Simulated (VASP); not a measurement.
Y2C: single point with PBEsol

Y2C:

```
CELL_PARAMETERS angstrom
1.80636 1.04290 5.96797
-1.80636 1.04290 5.96797
0.00000 -2.08580 5.96797
ATOMIC_POSITIONS crystal
Y 0.25793 0.25793 0.25793
Y 0.74207 0.74207 0.74207
C 0.00000 0.00000 0.00000
```

```yaml
Program: VASP 6.6.1
Task: single point
Functional: PBEsol
Potentials_or_basis: VASP PAW PBE potentials, release 64 (Y_sv, C)
Cutoff: 520 eV
k_mesh: 11 × 11 × 11
Occupations: fermi-dirac, width 0.05 eV
Spin: no spin polarisation
Dipole_correction: no
Further_INCAR_settings: ALGO = Normal; EDIFF = 1e-07; NBANDS = 20
```

The pressure is -2.1 GPa and the largest force is 0.473 eV/Å. The band gap on the k mesh is zero (bands 13 and 14 overlap by 0.31 eV).

Forces on the atoms (eV/Å):
```
Y    0.000  0.000  0.473
Y    0.000  0.000 -0.473
C    0.000  0.000  0.000
```

Stress tensor (GPa, compression positive):
```
-2.87  0.00  0.00
 0.00 -2.87  0.00
 0.00  0.00 -0.69
```

Levels at points of the mesh, in eV from the Fermi level:
```
           k point  band 11  band 12  band 13  band 14  band 15  band 16
(0.00, 0.00, 0.00)    -1.87    -1.25    -1.25     2.13     2.13     2.29
```

Wall time 6.9 min on 1 thread of Intel(R) Xeon(R) Platinum 8488C (Sapphire Rapids) (shared host), peak memory 0.47 GiB.

Caveat: the PAW data sets were made with another functional, which shifts forces and pressure a little.
